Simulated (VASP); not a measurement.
# BiPt (P6_3/mmc) in VASP: a series of runs

BiPt is run at these levels: r2SCAN; tasks: relaxation of shape and atoms at fixed volume.

Everything below comes from runs of VASP 6.6.1. Logs are shortened: lines on timing, memory, paths and dates and some standing lists are left out, and cuts for length are marked.

## Step 1: The cell of the first run

Symmetry: P6_3/mmc, No. 194, hexagonal system. Conventional cell: a = 4.181 Å, b = 4.181 Å, c = 5.349 Å, α = 90.00°, β = 90.00°, γ = 120.00°. Within 3.7 Å of Bi (site symmetry -6m2) lie 6 Pt at 2.76 Å and 6 Bi at 3.60 Å. Pt (site symmetry -3m) has 2 Pt at 2.67 Å and 6 Bi at 2.76 Å within 3.5 Å.

## Step 2: Relaxation of shape and atoms at fixed volume, r2SCAN (20.25 Å³/atom)

POSCAR reads:

```
BiPt
1.0
    4.1812177517      0.0000000000      0.0000000000
   -2.0906088759      3.6210407918      0.0000000000
    0.0000000000      0.0000000000      5.3488586452
Bi Pt
2 2
Direct
    0.3333333333      0.6666666667      0.2500000000
    0.6666666667      0.3333333333      0.7500000000
    0.0000000000      0.0000000000      0.0000000000
    0.0000000000      0.0000000000      0.5000000000
```

INCAR.step1 reads:

```
SYSTEM = BiPt
  PREC = Accurate
  ENCUT = 550
  ISMEAR = 0
  SIGMA = 0.1
  LREAL = .FALSE.
  LASPH = .TRUE.
  NELM = 120
  GGA = PE
  ALGO = Normal
  EDIFF = 1E-5
  LWAVE = .TRUE.
  LCHARG = .FALSE.
  GGA_COMPAT = .FALSE.
  IBRION = 2
  ISIF = 3
  EDIFFG = -0.005
  NELMIN = 4
  NSW = 100
  KPAR = 4
```

INCAR.step2 reads:

```
SYSTEM = BiPt
  PREC = Accurate
  ENCUT = 550
  EDIFF = 1E-7
  ISMEAR = 0
  SIGMA = 0.1
  LREAL = .FALSE.
  LASPH = .TRUE.
  NELM = 120
  ALGO = Normal
  ISIF = 4
  LWAVE = .FALSE.
  LCHARG = .FALSE.
  METAGGA = R2SCAN
  LMIXTAU = .TRUE.
  IBRION = 2
  NSW = 50
  EDIFFG = -0.01
  ISTART = 1
  GGA_COMPAT = .FALSE.
  NELMIN = 4
  KPAR = 4
```

KPOINTS reads:

```
Automatic mesh
0
G
  12 12 8
  0 0 0
```

Potentials or basis: VASP PAW PBE potentials, release 64 (Bi_d, Pt).

Run with:

```console
> cat potpaw_PBE.64/Bi_d/POTCAR potpaw_PBE.64/Pt/POTCAR > POTCAR
> cp INCAR.step1 INCAR
> mpirun -np 4 vasp_std > vasp.out
> cp INCAR.step2 INCAR
> mpirun -np 4 vasp_std > vasp.out
```

OUTCAR:

```text
SYSTEM = BiPt
   PREC = Accurate
   ENCUT = 550
   EDIFF = 1E-7
   ISMEAR = 0
   LREAL = .FALSE.
   LASPH = .TRUE.
   NELM = 120
   ISIF = 4
   METAGGA = R2SCAN
   IBRION = 2
   NSW = 50
   EDIFFG = -0.01
   ISTART = 1
   NELMIN = 4

 ion  position               nearest neighbor table
   1  0.333  0.667  0.250-   3 2.76   4 2.76   3 2.76   4 2.76   3 2.76   4 2.76   2 3.60   2 3.60
                             2 3.60   2 3.60   2 3.60   2 3.60
   2  0.667  0.333  0.750-   3 2.76   4 2.76   3 2.76   4 2.76   3 2.76   4 2.76   1 3.60   1 3.60
                             1 3.60   1 3.60   1 3.60   1 3.60
   3  0.000  0.000  0.000-   4 2.67   4 2.67   1 2.76   2 2.76   2 2.76   1 2.76   2 2.76   1 2.76

   4  0.000  0.000  0.500-   3 2.67   3 2.67   1 2.76   2 2.76   2 2.76   1 2.76   2 2.76   1 2.76

  LATTYP: Found a hexagonal cell.
 ALAT       =     4.1812177517
 C/A-ratio  =     1.2792585708

  Lattice vectors:

 A1 = (   4.1812177517,   0.0000000000,   0.0000000000)
 A2 = (  -2.0906088759,   3.6210407918,   0.0000000000)
 A3 = (   0.0000000000,   0.0000000000,   5.3488586452)

Analysis of symmetry for initial positions (statically):
=====================================================================
 Subroutine PRICEL returns:
 Original cell was already a primitive cell.

 Routine SETGRP: Setting up the symmetry group for a
 hexagonal supercell.

 Subroutine GETGRP returns: Found 24 space group operations
 (whereof 12 operations were pure point group operations)
 out of a pool of 24 trial point group operations.

The static configuration has the point symmetry D_3d.
 The point group associated with its full space group is D_6h.

Analysis of symmetry for dynamics (positions and initial velocities):
=====================================================================
 Subroutine PRICEL returns:
 Original cell was already a primitive cell.

 Routine SETGRP: Setting up the symmetry group for a
 hexagonal supercell.

 Subroutine GETGRP returns: Found 24 space group operations
 (whereof 12 operations were pure point group operations)
 out of a pool of 24 trial point group operations.

The dynamic configuration has the point symmetry D_3d.
[... 163 lines left out ...]
  in kB      212.4989678    212.4989679    219.6236821     -0.0000000     -0.0000000      0.0000000
  external PRESSURE =     214.8738726 kB  Pullay stress =       0.0000000 kB

 VOLUME and BASIS-vectors are now :
 -----------------------------------------------------------------------------
  energy-cutoff  :      550.00
  volume of cell :       80.98
      direct lattice vectors                 reciprocal lattice vectors
     4.181217752  0.000000000  0.000000000     0.239164774  0.138081847  0.000000000
    -2.090608876  3.621040792  0.000000000     0.000000000  0.276163694  0.000000000
     0.000000000  0.000000000  5.348858645     0.000000000  0.000000000  0.186955772

 POSITION                                       TOTAL-FORCE (eV/Angst)
 -----------------------------------------------------------------------------------
     -0.00000      2.41403      1.33721        -0.000000      0.000000      0.000000
      2.09061      1.20701      4.01164         0.000000     -0.000000      0.000000
      0.00000      0.00000      0.00000         0.000000      0.000000      0.000000
      0.00000      0.00000      2.67443         0.000000      0.000000      0.000000
 -----------------------------------------------------------------------------------
    total drift:                                0.000000     -0.000000      0.000000

  FREE ENERGIE OF THE ION-ELECTRON SYSTEM (eV)
  ---------------------------------------------------
  free  energy   TOTEN  =      -220.4532124114 eV

  energy  without entropy=     -220.4448414506  energy(sigma->0) =     -220.44902693

--------------------------------------- Ionic step        2  -------------------------------------------

 number of electron      50.0000000 magnetization

 Free energy of the ion-electron system (eV)
  ---------------------------------------------------
  ext. energy  EPLUGINS =         0.00000000
  ---------------------------------------------------
  free energy    TOTEN  =      -220.45371677 eV

  energy without entropy =     -220.44508737  energy(sigma->0) =     -220.44940207

 E-fermi :  10.9195     XC(G=0): -12.9334

 val. band max:       10.8980482842   @ k =   0.2500   0.0000   0.2500
 cond. band min:      10.9210172244   @ k =   0.3333   0.0833   0.5000
 fundamental gap:      0.0229689402
 Fermi energy:        10.9195030793

 k-point     1 :       0.0000    0.0000    0.0000
  band No.  band energies     occupation
      1     -13.1154      2.00000
      2     -13.1154      2.00000
      3     -13.0577      2.00000
      4     -13.0577      2.00000
      5     -13.0367      2.00000
      6     -13.0367      2.00000
[... 781 lines left out ...]
     29      15.0873      0.00000
     30      15.8361      0.00000

 [... further k-points ...]

------------------------ aborting loop because EDIFF is reached ----------------------------------------

  FORCE on cell =-STRESS in cart. coord.  units (eV):
  Direction    XX          YY          ZZ          XY          YZ          ZX
  --------------------------------------------------------------------------------------
  -------------------------------------------------------------------------------------
  Total       10.8305938     10.8305938     10.8242858     -0.0000000      0.0000000     -0.0000000
  in kB      214.2720514    214.2720514    214.1472528     -0.0000000      0.0000000     -0.0000000
  external PRESSURE =     214.2304519 kB  Pullay stress =       0.0000000 kB

 VOLUME and BASIS-vectors are now :
 -----------------------------------------------------------------------------
  energy-cutoff  :      550.00
  volume of cell :       80.98
      direct lattice vectors                 reciprocal lattice vectors
     4.175172989 -0.000000000  0.000000000     0.239511034  0.138281760  0.000000000
    -2.087586495  3.615805874 -0.000000000     0.000000000  0.276563520  0.000000000
    -0.000000000 -0.000000000  5.364357876     0.000000000  0.000000000  0.186415601

 POSITION                                       TOTAL-FORCE (eV/Angst)
 -----------------------------------------------------------------------------------
     -0.00000      2.41054      1.34109        -0.000000     -0.000000      0.000000
      2.08759      1.20527      4.02327         0.000000      0.000000      0.000000
      0.00000     -0.00000      0.00000        -0.000000      0.000000      0.000000
     -0.00000     -0.00000      2.68218        -0.000000      0.000000      0.000000
 -----------------------------------------------------------------------------------
    total drift:                                0.000000     -0.000000      0.000000

  FREE ENERGIE OF THE ION-ELECTRON SYSTEM (eV)
  ---------------------------------------------------
  free  energy   TOTEN  =      -220.4537167661 eV

  energy  without entropy=     -220.4450873667  energy(sigma->0) =     -220.44940207

 reached required accuracy - stopping structural energy minimisation
```

OUTCAR.step1:

```text
SYSTEM = BiPt
   PREC = Accurate
   ENCUT = 550
   ISMEAR = 0
   LREAL = .FALSE.
   LASPH = .TRUE.
   NELM = 120
   GGA = PE
   EDIFF = 1E-5
   IBRION = 2
   ISIF = 3
   EDIFFG = -0.005
   NELMIN = 4
   NSW = 100
[... 2002 lines left out ...]
  free energy    TOTEN  =       -21.05838349 eV

  energy without entropy =      -21.04900167  energy(sigma->0) =      -21.05369258

 E-fermi :   8.5701     XC(G=0): -11.1204

 val. band max:        8.5510556603   @ k =   0.3333   0.0833   0.5000
 cond. band min:       8.5736574335   @ k =   0.2500   0.0833   0.0000
 fundamental gap:      0.0226017733
 Fermi energy:         8.5701292025
[... 823 lines left out ...]
  FREE ENERGIE OF THE ION-ELECTRON SYSTEM (eV)
  ---------------------------------------------------
  free  energy   TOTEN  =       -21.0583834906 eV

  energy  without entropy=      -21.0490016678  energy(sigma->0) =      -21.05369258

 reached required accuracy - stopping structural energy minimisation
```

Wall time 12 min (4 MPI ranks of Intel Xeon Platinum 8488C (Sapphire Rapids), shared host); peak memory 0.37 GiB.

What came out:

```
Free energy               : -220.4537 eV
Energy gained by relaxing : 0.1 meV/atom
Ionic steps               : 2
Pressure after relaxing   : 21.4 GPa
Band gap on the k mesh    : zero (bands 25 and 26 overlap by 4.75 eV)
```

The path:
| step | energy change (eV) | largest force (eV/Å) | pressure (GPa) | volume (Å³) |
| --- | --- | --- | --- | --- |
| 1 | 0.0000 | 0.0000 | 21.49 | 80.98 |
| 2 | -0.0005 | 0.0000 | 21.42 | 80.98 |

Final structure:
```xyz
4
Lattice="4.1752 0.0000 0.0000 -2.0876 3.6158 0.0000 0.0000 0.0000 5.3644" Properties=species:S:1:pos:R:3 pbc="T T T"
Bi    0.0000    2.4105    1.3411
Bi    2.0876    1.2053    4.0233
Pt    0.0000    0.0000    0.0000
Pt    0.0000    0.0000    2.6822
```

Caveat: the PAW data sets were made with another functional, which shifts forces and pressure a little; spin-orbit coupling is left out, which moves the levels of the heavy elements.

## Step 3: Relaxation of shape and atoms at fixed volume, r2SCAN (20.94 Å³/atom)

This run uses another cell than the first one, of 20.94 Å³/atom.

POSCAR reads:

```
BiPt
1.0
    4.2338365284      0.0000000000      0.0000000000
   -2.1169182642      3.6666099891      0.0000000000
    0.0000000000      0.0000000000      5.3945750700
Bi Pt
2 2
Direct
    0.3333333333      0.6666666667      0.2500000000
    0.6666666667      0.3333333333      0.7500000000
    0.0000000000      0.0000000000      0.0000000000
    0.0000000000      0.0000000000      0.5000000000
```

INCAR.step1 reads:

```
SYSTEM = BiPt
  ALGO = Normal
  EDIFF = 1E-5
  EDIFFG = -0.005
  ENCUT = 550
  GGA = PE
  GGA_COMPAT = .FALSE.
  IBRION = 2
  ISIF = 3
  ISMEAR = 0
  KPAR = 4
  LASPH = .TRUE.
  LCHARG = .FALSE.
  LREAL = .FALSE.
  LWAVE = .TRUE.
  NELM = 120
  NELMIN = 4
  NSW = 100
  PREC = Accurate
  SIGMA = 0.1
```

INCAR.step2 reads:

```
SYSTEM = BiPt
  ALGO = Normal
  EDIFF = 1E-7
  EDIFFG = -0.01
  ENCUT = 550
  GGA_COMPAT = .FALSE.
  IBRION = 2
  ISIF = 4
  ISMEAR = 0
  ISTART = 1
  KPAR = 4
  LASPH = .TRUE.
  LCHARG = .FALSE.
  LMIXTAU = .TRUE.
  LREAL = .FALSE.
  LWAVE = .FALSE.
  METAGGA = R2SCAN
  NELM = 120
  NELMIN = 4
  NSW = 50
  PREC = Accurate
  SIGMA = 0.1
```

KPOINTS reads:

```
k-points
0
G
  12 12 8
  0 0 0
```

Potentials or basis: VASP PAW PBE potentials, release 64 (Bi_d, Pt).

Run with:

```console
> cat potpaw_PBE.64/Bi_d/POTCAR potpaw_PBE.64/Pt/POTCAR > POTCAR
> cp INCAR.step1 INCAR
> mpirun -np 4 vasp_std > vasp.out
> cp INCAR.step2 INCAR
> mpirun -np 4 vasp_std > vasp.out
```

Run time: 13 min. Hardware: 4 MPI ranks of AMD EPYC 7R13 (Zen 3), shared host; peak memory 0.37 GiB.

It converged, with:

```
Free energy               : -220.7639 eV
Energy gained by relaxing : 0.1 meV/atom
Ionic steps               : 2
Pressure after relaxing   : 14.6 GPa
Band gap on the k mesh    : zero (bands 25 and 26 overlap by 4.55 eV)
```

The path:
```tsv
step	energy change (eV)	largest force (eV/Å)	pressure (GPa)	volume (Å³)
1	0.0000	0.0000	14.68	83.74
2	-0.0004	0.0000	14.63	83.74
```

Final structure:
```
Bi Pt
1.0
     4.22830    0.00000    0.00000
    -2.11415    3.66182    0.00000
     0.00000    0.00000    5.40871
Bi Pt
2 2
Direct
  0.33333 0.66667 0.25000
  0.66667 0.33333 0.75000
  0.00000 0.00000 0.00000
  0.00000 0.00000 0.50000
```

Levels at points of the mesh, in eV from the Fermi level:
```
           k point  band 23  band 24  band 25  band 26  band 27  band 28
(0.00, 0.00, 0.00)     0.22     0.22     1.15     2.51     2.66     3.11
(0.50, 0.00, 0.00)    -2.71    -2.21    -2.03    -1.32     2.44     4.65
(0.00, 0.00, 0.50)    -1.61    -1.61     2.71     2.71     2.71     2.71
(0.50, 0.00, 0.50)    -3.18    -3.18     0.65     0.65     1.54     1.54
```

Caveat: the PAW data sets were made with another functional, which shifts forces and pressure a little; spin-orbit coupling is left out, which moves the levels of the heavy elements.

The gap in the log of VASP goes by the Fermi energy; the results here count the filled bands.